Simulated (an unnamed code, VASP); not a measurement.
# Cross-check of MgO between VASP and the unnamed code, part 2 of 2

Aim: how closely do two programs agree when they are given the same cell, functional and k mesh?

VASP 6.6.1 and the unnamed code.

So far. Step 4 (Side by side): Among the levels compared (up to four filled and three empty ones at each point), filled levels agree within 32 meV and empty ones within 84 meV.

### Step 5. VASP: band structure, PBE-EpsX

Level of this step: PBE-EpsX, exact-exchange share 1/3.129; plane waves and PAW (Mg, O) (VASP).

The same path points are solved in both programs, so levels can be compared one by one.

INCAR

```
SYSTEM = MgO
PREC = Accurate
ENCUT = 520
EDIFF = 1E-06
NELM = 100
ISMEAR = 0
SIGMA = 0.02
LREAL = .FALSE.
ALGO = Normal
LHFCALC = .TRUE.
AEXX = 0.32
GGA = PE
LASPH = .TRUE.
NBANDS = 10
PRECFOCK = Fast
HFRCUT = -1
LORBIT = 11
LWAVE = .FALSE.
LCHARG = .FALSE.
KPAR = 4
```

POSCAR

```
MgO
1.0
    0.0000000000      2.1060700000      2.1060700000
    2.1060700000      0.0000000000      2.1060700000
    2.1060700000      2.1060700000      0.0000000000
Mg O
1 1
Direct
    0.0000000000      0.0000000000      0.0000000000
    0.5000000000      0.5000000000      0.5000000000
```

KPOINTS

```
Automatic mesh
0
Gamma
6 6 6
0 0 0
```

KPOINTS_OPT

```
Line mode
6
Line-mode
Reciprocal
  0.00000000   0.00000000   0.00000000 GAMMA
  0.50000000   0.00000000   0.50000000 X

  0.50000000   0.00000000   0.50000000 X
  0.50000000   0.25000000   0.75000000 W

  0.50000000   0.25000000   0.75000000 W
  0.37500000   0.37500000   0.75000000 K

  0.37500000   0.37500000   0.75000000 K
  0.00000000   0.00000000   0.00000000 GAMMA

  0.00000000   0.00000000   0.00000000 GAMMA
  0.50000000   0.50000000   0.50000000 L

  0.50000000   0.50000000   0.50000000 L
  0.62500000   0.25000000   0.62500000 U

  0.62500000   0.25000000   0.62500000 U
  0.50000000   0.25000000   0.75000000 W

  0.50000000   0.25000000   0.75000000 W
  0.50000000   0.50000000   0.50000000 L

  0.50000000   0.50000000   0.50000000 L
  0.37500000   0.37500000   0.75000000 K

  0.62500000   0.25000000   0.62500000 U
  0.50000000   0.00000000   0.50000000 X
```

PAW data sets: Mg and O (PBE family, release 64).

Run with:

```
mpirun -np 4 vasp_std
```

Numbers of over 12 decimals in the logs are rounded to 6 here.

The log of the run:

```text
[... set-up lines as in an earlier step ...]
 entering main loop
       N       E                     dE             d eps       ncg     rms          rms(c)
DAV:   1    -0.155971745134E+02   -0.15597E+02   -0.51746E-01   320   0.511E+00    0.344E-01
DAV:   2    -0.156019199010E+02   -0.47454E-02   -0.74573E-03   336   0.644E-01    0.251E-01
DAV:   3    -0.156010141848E+02    0.90572E-03   -0.93122E-04   336   0.202E-01    0.162E-01
DAV:   4    -0.156007623543E+02    0.25183E-03   -0.22734E-04   328   0.101E-01    0.103E-01
[...]
DAV:   8    -0.156006192957E+02    0.36044E-05   -0.15478E-06   296   0.130E-02    0.110E-02
DAV:   9    -0.156006181194E+02    0.11763E-05   -0.63080E-07   160   0.798E-03    0.664E-03
DAV:  10    -0.156006177334E+02    0.38603E-06   -0.21945E-07   160   0.548E-03
   1 F= -.15600618E+02 E0= -.15600618E+02  d E =-.160883E-13
 Start KPOINTS_OPT (optional k-point list driver)
k-point batch [1-16\60]
       N       E                     dE             ncg
DAV:   1    -0.158872835081E+03   -0.53874E+04      376
DAV:   2    -0.633925318333E+03   -0.47505E+03      356
DAV:   3    -0.647409912768E+03   -0.13485E+02      368
DAV:   4    -0.647525654211E+03   -0.11574E+00      362
DAV:   5    -0.647525935253E+03   -0.28104E-03      364
DAV:   6    -0.647525936464E+03   -0.12105E-05      382
DAV:   7    -0.647525936470E+03   -0.58355E-08      294
[...]
k-point batch [49-60\60]
       N       E                     dE             ncg
DAV:   1     0.118778894174E+04   -0.45777E+04      296
DAV:   2     0.867860733280E+03   -0.31993E+03      262
DAV:   3     0.859315868433E+03   -0.85449E+01      280
DAV:   4     0.859245975715E+03   -0.69893E-01      278
DAV:   5     0.859245798709E+03   -0.17701E-03      296
DAV:   6     0.859245798037E+03   -0.67265E-06      278
```

From OUTCAR (step 5):

```text
 POSITION                                       TOTAL-FORCE (eV/Angst)
 -----------------------------------------------------------------------------------
      0.00000      0.00000      0.00000        -0.000000      0.000000     -0.000000
      2.10607      2.10607      2.10607         0.000000     -0.000000      0.000000
 -----------------------------------------------------------------------------------
    total drift:                               -0.000000     -0.000000     -0.000000

  FREE ENERGIE OF THE ION-ELECTRON SYSTEM (eV)
  ---------------------------------------------------
  free  energy   TOTEN  =       -15.6006177334 eV

  energy  without entropy=      -15.6006177334  energy(sigma->0) =      -15.60061773

[... 2 parts as in an earlier step ...]

[... 1 further part left out ...]
[key lines of the parts left out:]
E-fermi :   1.1727
```

### Step 6. The unnamed code: band structure, PBE-EpsX

The same cell, functional, mesh and smearing now go to the unnamed code, which takes its cutoff from its data sets.

input.yaml

```yaml
crystal:
  lattice:
    - [0.0, 2.10607, 2.10607]
    - [2.10607, 0.0, 2.10607]
    - [2.10607, 2.10607, 0.0]
  atoms:
    - { symbol: Mg, position: [0.0, 0.0, 0.0] }
    - { symbol: O, position: [0.5, 0.5, 0.5] }
hamiltonian:
  xc: { exchange: pbe, correlation: pbe, exx: { coeff: 0.32 } }
  pseudopotentials: { kind: paw }
kpoints:
  mp_grid: { grid: [6, 6, 6] }
  band_path:
    path:
      - [0.0, 0.0, 0.0]
      - [0.5, 0.0, 0.5]
      - [0.5, 0.2, 0.7]
      - [0.4, 0.35, 0.75]
      - [0.15, 0.15, 0.3]
      - [0.2, 0.2, 0.2]
      - [0.55, 0.4, 0.55]
      - [0.6, 0.25, 0.65]
      - [0.5, 0.25, 0.75]
      - [0.5, 0.5, 0.5]
      - [0.375, 0.375, 0.75]
      - [0.5, 0.0, 0.5]
    npoints: 1
scf:
  occupations: { method: gaussian, width: 0.02 }
  n_extra_bands: 7
output:
  forces: true
  stress: true
  eigenvalues: true
  write_density: true
  write_potential: true
  elf: true
  volumetric_format: npy
```

Run with:

```
dft run input.yaml --threads 4 --pin off --max-ram 9216MiB --backend cpu --events-out ev --progress --plain --runs-dir out
```

The log of the run:

```text
[...]
Crystal: 2 atoms, lattice volume = 18.683 Å³
Basis set: ecut = 420 eV, 339 PW (Γ), exchange–correlation on 40×40×40 points (8 copies of the dense FFT grid, shifted against one another)
Bands: 15, of which v1, the nominal top of the filled ones, is band 8 counted from 1 (7 counted from 0)
Symmetry: 48 space group operations
[...]
k-points: 16 of 216
[...]
--- Band table (eV; the first three rows and the last of 16) ---
  k-point 0: bands = [... 4 lower, -13.2580, 6.0170, 6.0170, 6.0170, 13.9560, 25.3622, 25.3622, 25.3622, ... 3 higher]
  k-point 1: bands = [... 4 lower, -12.9466, 4.4285, 5.8203, 5.8203, 15.4445, 22.9691, 25.9840, 25.9840, ... 3 higher]
  k-point 2: bands = [... 4 lower, -12.2510, 2.0357, 5.4539, 5.4539, 17.0213, 22.0381, 26.2593, 26.2593, ... 3 higher]
  k-point 15: bands = [... 4 lower, -11.5670, 2.1287, 3.5632, 4.1831, 19.9569, 21.0590, 22.2588, 26.4198, ... 3 higher]
[key lines of the parts left out:]
Free energy (F): -2494.746718 eV
Fermi energy:    9.986475 eV
P = ⅓ Tr σ = -2.7416 GPa (-27.416 kbar)
```

Elapsed: 8.8 s, on 4 threads of Arm Neoverse V1, shared host; peak memory 0.55 GiB.

### Step 7. Comparison

The two programs side by side:

```
                     quantity  unnamed  VASP  difference
gap over the path points (eV)   7.939  7.891      +0.048
```

Levels at points of the path, from each program's valence-band top (eV; 3 filled, then empty):

```
k (reciprocal lattice)                        unnamed                           VASP
     0.000 0.000 0.000      0.00 0.00 0.00 7.94 19.34      0.00 0.00 0.00 7.89 19.31
     0.500 0.000 0.500  -4.46 -1.50 -1.50 12.33 13.48  -4.50 -1.51 -1.51 12.32 13.38
     0.500 0.200 0.700  -3.65 -2.77 -1.90 14.47 15.51  -3.67 -2.79 -1.91 14.45 15.41
     0.400 0.350 0.750  -3.79 -2.95 -1.34 13.57 15.48  -3.82 -2.96 -1.35 13.54 15.39
     0.150 0.150 0.300  -2.50 -0.83 -0.29 10.68 15.90  -2.51 -0.84 -0.29 10.63 15.88
     0.200 0.200 0.200   -2.10 -0.27 -0.27 9.86 16.53   -2.10 -0.27 -0.27 9.82 16.52
     0.550 0.400 0.550  -4.70 -1.54 -0.88 12.21 16.26  -4.71 -1.54 -0.88 12.18 16.23
     0.600 0.250 0.650  -3.79 -2.95 -1.34 13.57 15.48  -3.82 -2.96 -1.35 13.54 15.39
     0.500 0.250 0.750  -3.23 -3.23 -1.94 15.23 15.23  -3.25 -3.25 -1.95 15.21 15.21
     0.500 0.500 0.500  -5.03 -0.73 -0.73 11.18 16.54  -5.05 -0.73 -0.73 11.14 16.50
```

Among the levels compared (up to four filled and three empty ones at each point), filled levels agree within 32 meV and empty ones within 104 meV.

### Step 8. Summary of results

```
difference in gap over the path points (band structure, PBE0)     : 0.040 eV
difference in gap over the path points (band structure, PBE-EpsX) : 0.048 eV
```

In words: The difference in gap over the path points is 0.048 eV (band structure, PBE-EpsX), within the 0.08 eV picked in this series as the mark of a large difference. Differences of this kind measure data sets and numerical settings, not the functional's error against experiment.

[Lines on the potential files, build, host, timing and source positions are cut from VASP's logs without a mark.]

[Logs are printed without paths, hosts, clocks, repeated set-up lines and the standing remarks that a program may print on its own settings, such as how far it seeks lower states.]

[Hosts, paths, dates, database ids (printed as entryN), source tags and the programs' standing remarks are cut or masked in the printed files.]
